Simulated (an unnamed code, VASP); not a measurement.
# Cross-check of MgF2 (Sellaite) between VASP and the unnamed code

Aim: how closely do two programs agree when they are given the same cell, functional and k mesh? The cell is taken from a series of runs on this material, whose earlier steps may have relaxed or scaled it; both programs get it as it stands.

Calculated with the unnamed code; plane waves, with VASP 6.6.1 beside it; dielectric response at r2SCAN, dielectric response at PBE and dielectric response at LDA.

**1. The starting structure**

Symmetry: P4_2/mnm, No. 136, tetragonal system. The conventional cell has a = 4.625 Å, b = 4.625 Å, c = 3.052 Å, α = 90.00°, β = 90.00°, γ = 90.00°. Mg has 6 F at 1.98 to 2.00 Å nearest. Nearest to F lie 3 Mg at 1.98 to 2.00 Å. Farther neighbours and most contacts between anions are not listed.

**2. VASP: dielectric response, r2SCAN**

The response to a field tests empty states and converges slowly with the mesh.

Lines of VASP's logs that name or quote its potential files are left out.

Input file INCAR:

```
SYSTEM = MgF2
PREC = Accurate
ENCUT = 520
EDIFF = 1E-08
NELM = 100
ISMEAR = 0
SIGMA = 0.01
LREAL = .FALSE.
ALGO = Normal
METAGGA = R2SCAN
LASPH = .TRUE.
NBANDS = 22
LORBIT = 11
LWAVE = .FALSE.
LCHARG = .FALSE.
KPAR = 2
ISIF = 2
LCALCEPS = .TRUE.
LPEAD = .TRUE.
```

Input file POSCAR:

```
MgF2
1.0
    4.6250000000      0.0000000000      0.0000000000
    0.0000000000      4.6250000000      0.0000000000
    0.0000000000      0.0000000000      3.0520000000
Mg F
2 4
Direct
    0.0000000000      0.0000000000      0.0000000000
    0.5000000000      0.5000000000      0.5000000000
    0.3030000000      0.3030000000      0.0000000000
    0.1970000000      0.8030000000      0.5000000000
    0.6970000000      0.6970000000      0.0000000000
    0.8030000000      0.1970000000      0.5000000000
```

Input file KPOINTS:

```
Automatic mesh
0
Gamma
5 5 7
0 0 0
```

Potentials, in the order of the species: Mg and F (PBE family, release 64).

Run with:

```
$ mpirun -np 2 vasp_std
```

Numbers of over 12 decimals in the logs are rounded to 6 here.

The program printed:

```text
[banner, memory and clock lines left out]
running    2 mpi-ranks, on    1 nodes
 distrk:  each k-point on    1 cores,    2 groups
 distr:  one band on    1 cores,    1 groups

 POSCAR found type information on POSCAR MgF
 POSCAR found :  2 types and       6 ions
|                                                                             |
|               ----> ADVICE to this user running VASP <----                  |
|                                                                             |
|     You enforced a specific xc type in the INCAR file but a different       |
|     [... a line on the potential file left out ...]
|     I HOPE YOU KNOW WHAT YOU ARE DOING!                                     |
|                                                                             |

 LDA part: xc-table for (None), standard interpolation
 POSCAR, INCAR and KPOINTS ok, starting setup
 FFT: planning ... GRIDC
 FFT: planning ... GRID_SOFT
 FFT: planning ... GRID
 WAVECAR not read
 entering main loop
       N       E                     dE             d eps       ncg     rms          rms(c)
DAV:   1     0.162882307904E+03    0.16288E+03   -0.18437E+04  1120   0.139E+03
DAV:   2    -0.471646773655E+02   -0.21005E+03   -0.20420E+03  1352   0.325E+02
DAV:   3    -0.555681160886E+02   -0.84034E+01   -0.83837E+01  1314   0.641E+01
DAV:   4    -0.556138936611E+02   -0.45778E-01   -0.45774E-01  1170   0.542E+00
DAV:   5    -0.556141252011E+02   -0.23154E-03   -0.23153E-03  1302   0.388E-01    0.904E+00
DAV:   6    -0.437869254368E+02    0.11827E+02   -0.41615E+00  1080   0.139E+01    0.301E+00
DAV:   7    -0.437956815980E+02   -0.87562E-02   -0.12013E+00  1290   0.811E+00    0.224E+00
DAV:   8    -0.439747682401E+02   -0.17909E+00   -0.94426E-01  1128   0.861E+00    0.278E+00
DAV:   9    -0.438387594314E+02    0.13601E+00   -0.38177E-01  1152   0.494E+00    0.482E-01
DAV:  10    -0.438341892483E+02    0.45702E-02   -0.14008E-02  1128   0.967E-01    0.118E-01
DAV:  11    -0.438340191225E+02    0.17013E-03   -0.82511E-04  1296   0.207E-01    0.324E-02
DAV:  12    -0.438340098408E+02    0.92817E-05   -0.17679E-04  1212   0.108E-01    0.186E-02
DAV:  13    -0.438340057561E+02    0.40847E-05   -0.15285E-05  1242   0.323E-02    0.221E-03
DAV:  14    -0.438340056531E+02    0.10297E-06   -0.45445E-07  1230   0.607E-03    0.205E-04
DAV:  15    -0.438340056955E+02   -0.42412E-07   -0.88217E-09   858   0.837E-04    0.247E-04
DAV:  16    -0.438340056877E+02    0.78330E-08   -0.25467E-09   768   0.413E-04
       N       E                     dE             d eps       ncg     rms          rms(c)
SDA:   1    -0.438340056877E+02   -0.43834E+02   -0.27075E-10   792   0.677E-10   0.000E+00
DMP:   2    -0.438340056885E+02   -0.72441E-09   -0.62501E-10   792   0.130E-09   0.689E-10
 final diagonalization occupied
 p_tot=( -0.463E+01 -0.463E+01 -0.244E+02 )
       N       E                     dE             d eps       ncg     rms          rms(c)
 p_tot=( -0.463E+01 -0.463E+01 -0.244E+02 )
dp_tot=(  0.000E+00  0.000E+00  0.000E+00 )  diag[e(oo)]=(  1.00000    ---      ---   )
SDA:   1    -0.438340056865E+02    0.11928E-08   -0.18852E-04   792   0.471E-04   0.000E+00
 p_tot=( -0.462E+01 -0.462E+01 -0.244E+02 )
dp_tot=(  0.189E-02  0.154E-10  0.729E-13 )  diag[e(oo)]=(  1.52254    ---      ---   )
DMP:   2    -0.438340186374E+02   -0.12951E-04   -0.67908E-05   792   0.782E-05   0.176E-04
 p_tot=( -0.462E+01 -0.462E+01 -0.244E+02 )
dp_tot=(  0.357E-02  0.233E-10  0.172E-12 )  diag[e(oo)]=(  1.98948    ---      ---   )
DMP:   3    -0.438340209897E+02   -0.23524E-05   -0.15832E-06   792   0.311E-05  -0.522E-05
 p_tot=( -0.462E+01 -0.462E+01 -0.244E+02 )
dp_tot=(  0.414E-02  0.189E-10  0.244E-12 )  diag[e(oo)]=(  2.14882    ---      ---   )
DMP:   4    -0.438340204044E+02    0.58539E-06   -0.12559E-05   792   0.487E-05  -0.332E-05
 p_tot=( -0.462E+01 -0.463E+01 -0.244E+02 )
dp_tot=(  0.387E-02  0.117E-10  0.255E-12 )  diag[e(oo)]=(  2.07219    ---      ---   )
DMP:   5    -0.438340211689E+02   -0.76450E-06   -0.90611E-06   792   0.191E-05   0.683E-06
 p_tot=( -0.462E+01 -0.463E+01 -0.244E+02 )
dp_tot=(  0.339E-02  0.100E-10  0.230E-12 )  diag[e(oo)]=(  1.93899    ---      ---   )
DMP:   6    -0.438340216119E+02   -0.44308E-06   -0.28896E-06   792   0.748E-06  -0.489E-07
 p_tot=( -0.462E+01 -0.463E+01 -0.244E+02 )
dp_tot=(  0.311E-02  0.129E-10  0.194E-12 )  diag[e(oo)]=(  1.86299    ---      ---   )
DMP:   7    -0.438340217241E+02   -0.11212E-06   -0.17384E-06   792   0.519E-06  -0.162E-06
 p_tot=( -0.462E+01 -0.462E+01 -0.244E+02 )
dp_tot=(  0.309E-02  0.155E-10  0.174E-12 )  diag[e(oo)]=(  1.85604    ---      ---   )
DMP:   8    -0.438340218064E+02   -0.82382E-07   -0.91240E-07   792   0.240E-06  -0.231E-07
 p_tot=( -0.462E+01 -0.462E+01 -0.244E+02 )
dp_tot=(  0.317E-02  0.156E-10  0.173E-12 )  diag[e(oo)]=(  1.87915    ---      ---   )
DMP:   9    -0.438340218456E+02   -0.39202E-07   -0.44586E-07   792   0.128E-06  -0.324E-07
 p_tot=( -0.462E+01 -0.462E+01 -0.244E+02 )
dp_tot=(  0.324E-02  0.144E-10  0.186E-12 )  diag[e(oo)]=(  1.89819    ---      ---   )
DMP:  10    -0.438340218660E+02   -0.20388E-07   -0.26051E-07   792   0.700E-07  -0.932E-08
 p_tot=( -0.462E+01 -0.463E+01 -0.244E+02 )
dp_tot=(  0.326E-02  0.137E-10  0.193E-12 )  diag[e(oo)]=(  1.90360    ---      ---   )
[...]
DMP:   3    -0.438340056874E+02   -0.17553E-09   -0.26235E-09   792   0.561E-09   0.249E-09
 final diagonalization occupied
 p_tot=( -0.463E+01 -0.462E+01 -0.244E+02 )
       N       E                     dE             d eps       ncg     rms          rms(c)
 p_tot=( -0.463E+01 -0.462E+01 -0.244E+02 )
dp_tot=(  0.000E+00  0.000E+00  0.000E+00 )  diag[e(oo)]=(    ---    1.00000    ---   )
SDA:   1    -0.438340056877E+02   -0.51341E-09   -0.18852E-04   792   0.471E-04   0.000E+00
 p_tot=( -0.463E+01 -0.462E+01 -0.244E+02 )
dp_tot=(  0.338E-06  0.189E-02  0.691E-15 )  diag[e(oo)]=(    ---    1.52254    ---   )
DMP:   2    -0.438340186398E+02   -0.12952E-04   -0.67908E-05   792   0.782E-05   0.176E-04
 p_tot=( -0.462E+01 -0.462E+01 -0.244E+02 )
dp_tot=(  0.650E-06  0.357E-02  0.110E-14 )  diag[e(oo)]=(    ---    1.98948    ---   )
DMP:   3    -0.438340209916E+02   -0.23518E-05   -0.15839E-06   792   0.311E-05  -0.522E-05
 p_tot=( -0.462E+01 -0.462E+01 -0.244E+02 )
dp_tot=(  0.767E-06  0.414E-02  0.230E-15 )  diag[e(oo)]=(    ---    2.14882    ---   )
DMP:   4    -0.438340204060E+02    0.58562E-06   -0.12559E-05   792   0.487E-05  -0.332E-05
 p_tot=( -0.462E+01 -0.462E+01 -0.244E+02 )
dp_tot=(  0.720E-06  0.387E-02 -0.287E-15 )  diag[e(oo)]=(    ---    2.07219    ---   )
DMP:   5    -0.438340211704E+02   -0.76446E-06   -0.90611E-06   792   0.191E-05   0.683E-06
 p_tot=( -0.463E+01 -0.462E+01 -0.244E+02 )
dp_tot=(  0.623E-06  0.339E-02 -0.185E-14 )  diag[e(oo)]=(    ---    1.93899    ---   )
DMP:   6    -0.438340216135E+02   -0.44311E-06   -0.28895E-06   792   0.748E-06  -0.489E-07
 p_tot=( -0.463E+01 -0.462E+01 -0.244E+02 )
dp_tot=(  0.564E-06  0.311E-02 -0.104E-14 )  diag[e(oo)]=(    ---    1.86299    ---   )
DMP:   7    -0.438340217257E+02   -0.11216E-06   -0.17383E-06   792   0.519E-06  -0.162E-06
 p_tot=( -0.463E+01 -0.462E+01 -0.244E+02 )
dp_tot=(  0.560E-06  0.309E-02 -0.197E-14 )  diag[e(oo)]=(    ---    1.85604    ---   )
DMP:   8    -0.438340218081E+02   -0.82359E-07   -0.91244E-07   792   0.240E-06  -0.231E-07
 p_tot=( -0.463E+01 -0.462E+01 -0.244E+02 )
dp_tot=(  0.582E-06  0.317E-02 -0.135E-14 )  diag[e(oo)]=(    ---    1.87915    ---   )
DMP:   9    -0.438340218472E+02   -0.39154E-07   -0.44586E-07   792   0.128E-06  -0.324E-07
 p_tot=( -0.463E+01 -0.462E+01 -0.244E+02 )
dp_tot=(  0.598E-06  0.324E-02 -0.153E-14 )  diag[e(oo)]=(    ---    1.89819    ---   )
DMP:  10    -0.438340218677E+02   -0.20481E-07   -0.26050E-07   792   0.700E-07  -0.932E-08
 p_tot=( -0.463E+01 -0.462E+01 -0.244E+02 )
dp_tot=(  0.601E-06  0.326E-02 -0.125E-14 )  diag[e(oo)]=(    ---    1.90360    ---   )
DMP:  11    -0.438340218797E+02   -0.12042E-07   -0.11938E-07   792   0.325E-07  -0.513E-08
 p_tot=( -0.463E+01 -0.462E+01 -0.244E+02 )
dp_tot=(  0.597E-06  0.325E-02 -0.223E-15 )  diag[e(oo)]=(    ---    1.90138    ---   )
DMP:  12    -0.438340218847E+02   -0.49831E-08   -0.66218E-08   792   0.190E-07  -0.469E-08
 final diagonalization full
 p_tot=( -0.463E+01 -0.462E+01 -0.244E+02 )
dp_tot=(  0.594E-06  0.324E-02 -0.188E-14 )  diag[e(oo)]=(    ---    1.89871    ---   )
       N       E                     dE             d eps       ncg     rms          rms(c)
SDA:   1    -0.438340056764E+02    0.16203E-04   -0.13067E-08   528   0.327E-08   0.000E+00
DMP:   2    -0.438340056870E+02   -0.10623E-07   -0.24404E-09   528   0.130E-08  -0.181E-08
DMP:   3    -0.438340056872E+02   -0.15007E-09   -0.26224E-09   528   0.560E-09   0.252E-09
 final diagonalization occupied
 p_tot=( -0.463E+01 -0.463E+01 -0.244E+02 )
       N       E                     dE             d eps       ncg     rms          rms(c)
 p_tot=( -0.463E+01 -0.463E+01 -0.244E+02 )
dp_tot=(  0.000E+00  0.000E+00  0.000E+00 )  diag[e(oo)]=(    ---      ---    1.00000 )
SDA:   1    -0.438340056883E+02   -0.12415E-08   -0.19651E-04   528   0.491E-04   0.000E+00
 p_tot=( -0.463E+01 -0.463E+01 -0.244E+02 )
dp_tot=( -0.356E-09  0.681E-07  0.197E-02 )  diag[e(oo)]=(    ---      ---    1.54469 )
DMP:   2    -0.438340191731E+02   -0.13485E-04   -0.69971E-05   528   0.799E-05   0.183E-04
 p_tot=( -0.463E+01 -0.462E+01 -0.244E+02 )
dp_tot=( -0.324E-09  0.132E-06  0.372E-02 )  diag[e(oo)]=(    ---      ---    2.03052 )
DMP:   3    -0.438340215265E+02   -0.23534E-05   -0.73626E-07   528   0.316E-05  -0.573E-05
 p_tot=( -0.463E+01 -0.462E+01 -0.244E+02 )
dp_tot=(  0.250E-09  0.157E-06  0.431E-02 )  diag[e(oo)]=(    ---      ---    2.19390 )
DMP:   4    -0.438340208565E+02    0.67007E-06   -0.13447E-05   528   0.520E-05  -0.353E-05
 p_tot=( -0.463E+01 -0.462E+01 -0.244E+02 )
dp_tot=(  0.100E-08  0.150E-06  0.400E-02 )  diag[e(oo)]=(    ---      ---    2.10990 )
DMP:   5    -0.438340216995E+02   -0.84306E-06   -0.97982E-06   528   0.201E-05   0.854E-06
 p_tot=( -0.463E+01 -0.462E+01 -0.244E+02 )
dp_tot=(  0.153E-08  0.132E-06  0.349E-02 )  diag[e(oo)]=(    ---      ---    1.96756 )
DMP:   6    -0.438340221781E+02   -0.47854E-06   -0.27696E-06   528   0.721E-06  -0.557E-07
 p_tot=( -0.463E+01 -0.463E+01 -0.244E+02 )
dp_tot=(  0.161E-08  0.120E-06  0.320E-02 )  diag[e(oo)]=(    ---      ---    1.88740 )
DMP:   7    -0.438340222712E+02   -0.93173E-07   -0.17244E-06   528   0.549E-06  -0.226E-06
 p_tot=( -0.463E+01 -0.463E+01 -0.244E+02 )
dp_tot=(  0.130E-08  0.118E-06  0.318E-02 )  diag[e(oo)]=(    ---      ---    1.88198 )
DMP:   8    -0.438340223547E+02   -0.83482E-07   -0.10268E-06   528   0.264E-06  -0.144E-07
 p_tot=( -0.463E+01 -0.462E+01 -0.244E+02 )
dp_tot=(  0.901E-09  0.122E-06  0.328E-02 )  diag[e(oo)]=(    ---      ---    1.90898 )
DMP:   9    -0.438340224015E+02   -0.46748E-07   -0.46093E-07   528   0.127E-06  -0.233E-07
 p_tot=( -0.463E+01 -0.462E+01 -0.244E+02 )
dp_tot=(  0.678E-09  0.125E-06  0.336E-02 )  diag[e(oo)]=(    ---      ---    1.93081 )
DMP:  10    -0.438340224215E+02   -0.19998E-07   -0.25518E-07   528   0.719E-07  -0.156E-07
 p_tot=( -0.463E+01 -0.462E+01 -0.244E+02 )
dp_tot=(  0.686E-09  0.125E-06  0.338E-02 )  diag[e(oo)]=(    ---      ---    1.93661 )
DMP:  11    -0.438340224331E+02   -0.11634E-07   -0.12985E-07   528   0.355E-07  -0.579E-08
 p_tot=( -0.463E+01 -0.462E+01 -0.244E+02 )
dp_tot=(  0.804E-09  0.124E-06  0.337E-02 )  diag[e(oo)]=(    ---      ---    1.93319 )
DMP:  12    -0.438340224388E+02   -0.56543E-08   -0.68764E-08   528   0.192E-07  -0.394E-08
 final diagonalization full
 p_tot=( -0.463E+01 -0.462E+01 -0.244E+02 )
dp_tot=(  0.907E-09  0.124E-06  0.335E-02 )  diag[e(oo)]=(    ---      ---    1.92923 )
   1 F= -.43834022E+02 E0= -.43834022E+02  d E =-.384442E-26
```

OUTCAR, selected parts (step 2):

```text
ion  position               nearest neighbor table
   1  0.000  0.000  0.000-   3 1.98   5 1.98   4 2.00   6 2.00   4 2.00   6 2.00   2 3.61   2 3.61
                             2 3.61   2 3.61   2 3.61   2 3.61   2 3.61   2 3.61
   2  0.500  0.500  0.500-   4 1.98   6 1.98   5 2.00   3 2.00   3 2.00   5 2.00   1 3.61   1 3.61
                             1 3.61   1 3.61   1 3.61   1 3.61   1 3.61   1 3.61
   3  0.303  0.303  0.000-   1 1.98   2 2.00   2 2.00
   4  0.197  0.803  0.500-   2 1.98   1 2.00   1 2.00
   5  0.697  0.697  0.000-   1 1.98   2 2.00   2 2.00
   6  0.803  0.197  0.500-   2 1.98   1 2.00   1 2.00

  LATTYP: Found a simple tetragonal cell.
 ALAT       =     4.6250000000
 C/A-ratio  =     0.6598918919

 Subroutine GETGRP returns: Found 16 space group operations
 (whereof  8 operations were pure point group operations)

The static configuration has the point symmetry D_2h.
 The point group associated with its full space group is D_4h.

 Found     24 irreducible k-points:

   k-points           NKPTS =     24   k-points in BZ     NKDIM =     24   number of bands    NBANDS=     22

   dimension x,y,z NGX =    36 NGY =   36 NGZ =   24
   dimension x,y,z NGXF=    72 NGYF=   72 NGZF=   48

   ENCUT  =  520.0 eV  38.22 Ry    6.18 a.u.   8.60  8.60  5.67*2*pi/ulx,y,z

   NELECT =      32.0000    total number of electrons

 k-points in reciprocal lattice and weights: Automatic mesh
   0.00000000  0.00000000  0.00000000       0.006
   0.20000000  0.00000000  0.00000000       0.023
   0.40000000  0.00000000  0.00000000       0.023
   0.20000000  0.20000000  0.00000000       0.023
   0.40000000  0.20000000  0.00000000       0.046
   0.40000000  0.40000000  0.00000000       0.023
   0.00000000  0.00000000  0.14285714       0.011
   0.20000000  0.00000000  0.14285714       0.046
   0.40000000  0.00000000  0.14285714       0.046
[...]
0.40000000  0.20000000  0.42857143       0.091
   0.40000000  0.40000000  0.42857143       0.046

 average (electrostatic) potential at core
       1 -41.3225       2 -41.3225       3 -81.9389       4 -81.9389       5 -81.9389
       6 -81.9389

            Ionic dipole moment: p[ion]=(    -4.62500    -4.62500   -24.41600 ) |e| Angst

 Total electronic dipole moment: p[elc]=(    -0.00000     0.00000     0.00335 ) |e| Angst

 MACROSCOPIC STATIC DIELECTRIC TENSOR (including local field effects)
 ------------------------------------------------------
           1.898710     0.000000     0.000000
          -0.000000     1.898710     0.000000
           0.000000     0.000000     1.929227
 ------------------------------------------------------

 PIEZOELECTRIC TENSOR (including local field effects) (C/m^2)
          XX          YY          ZZ          XY          YZ          ZX
  --------------------------------------------------------------------------------
  x     0.00000     0.00000     0.00000     0.00000     0.00000     0.00000
  y     0.00000     0.00000     0.00000     0.00000     0.00000     0.00000
  z     0.00000     0.00000     0.00000     0.00000     0.00000     0.00000

 BORN EFFECTIVE CHARGES (including local field effects) (in |e|, cummulative output)
 ---------------------------------------------------------------------------------
 ion    1
    1     1.96875     0.03620     0.00000
    2     0.03620     1.96875     0.00000
    3     0.00000     0.00000     2.05891
 ion    2
    1     1.96875    -0.03620     0.00000
    2    -0.03620     1.96875     0.00000
    3     0.00000     0.00000     2.05891
 ion    3
    1    -0.98437    -0.19816     0.00000
    2    -0.19816    -0.98437     0.00000
    3     0.00000     0.00000    -1.02946
 ion    4
    1    -0.98437     0.19816     0.00000
    2     0.19816    -0.98437     0.00000
    3     0.00000     0.00000    -1.02946
 ion    5
    1    -0.98437    -0.19816     0.00000
    2    -0.19816    -0.98437     0.00000
    3     0.00000     0.00000    -1.02946
 ion    6
    1    -0.98437     0.19816     0.00000
    2     0.19816    -0.98437     0.00000
    3     0.00000     0.00000    -1.02946

  Total       -0.5813601     -0.5813601     -0.7150914      0.0000000      0.0000000      0.0000000
  in kB      -14.2674984    -14.2674984    -17.5494763      0.0000000      0.0000000      0.0000000
  external PRESSURE =     -15.3614911 kB  Pullay stress =       0.0000000 kB

  energy-cutoff  :      520.00
  volume of cell :       65.28
      direct lattice vectors                 reciprocal lattice vectors
     4.625000000  0.000000000  0.000000000     0.216216216  0.000000000  0.000000000
     0.000000000  4.625000000  0.000000000     0.000000000  0.216216216  0.000000000
     0.000000000  0.000000000  3.052000000     0.000000000  0.000000000  0.327653997

 POSITION                                       TOTAL-FORCE (eV/Angst)
 -----------------------------------------------------------------------------------
      0.00000      0.00000      0.00000         0.000000      0.000000      0.000000
      2.31250      2.31250      1.52600         0.000000      0.000000      0.000000
      1.40137      1.40137      0.00000         0.007206      0.007206     -0.000000
      0.91113      3.71387      1.52600        -0.007206      0.007206      0.000000
      3.22363      3.22363      0.00000        -0.007206     -0.007206      0.000000
      3.71387      0.91113      1.52600         0.007206     -0.007206      0.000000
 -----------------------------------------------------------------------------------
    total drift:                                0.000000     -0.000000     -0.000000
```

(Continued in part 2 of 3.)

[Lines on the potential files, build, host, timing and source positions are cut from VASP's logs without a mark.]

[Logs are printed without paths, hosts, clocks, repeated set-up lines and the standing remarks that a program may print on its own settings, such as how far it seeks lower states.]

[Hosts, paths, dates, database ids (printed as entryN), source tags and the programs' standing remarks are cut or masked in the printed files.]
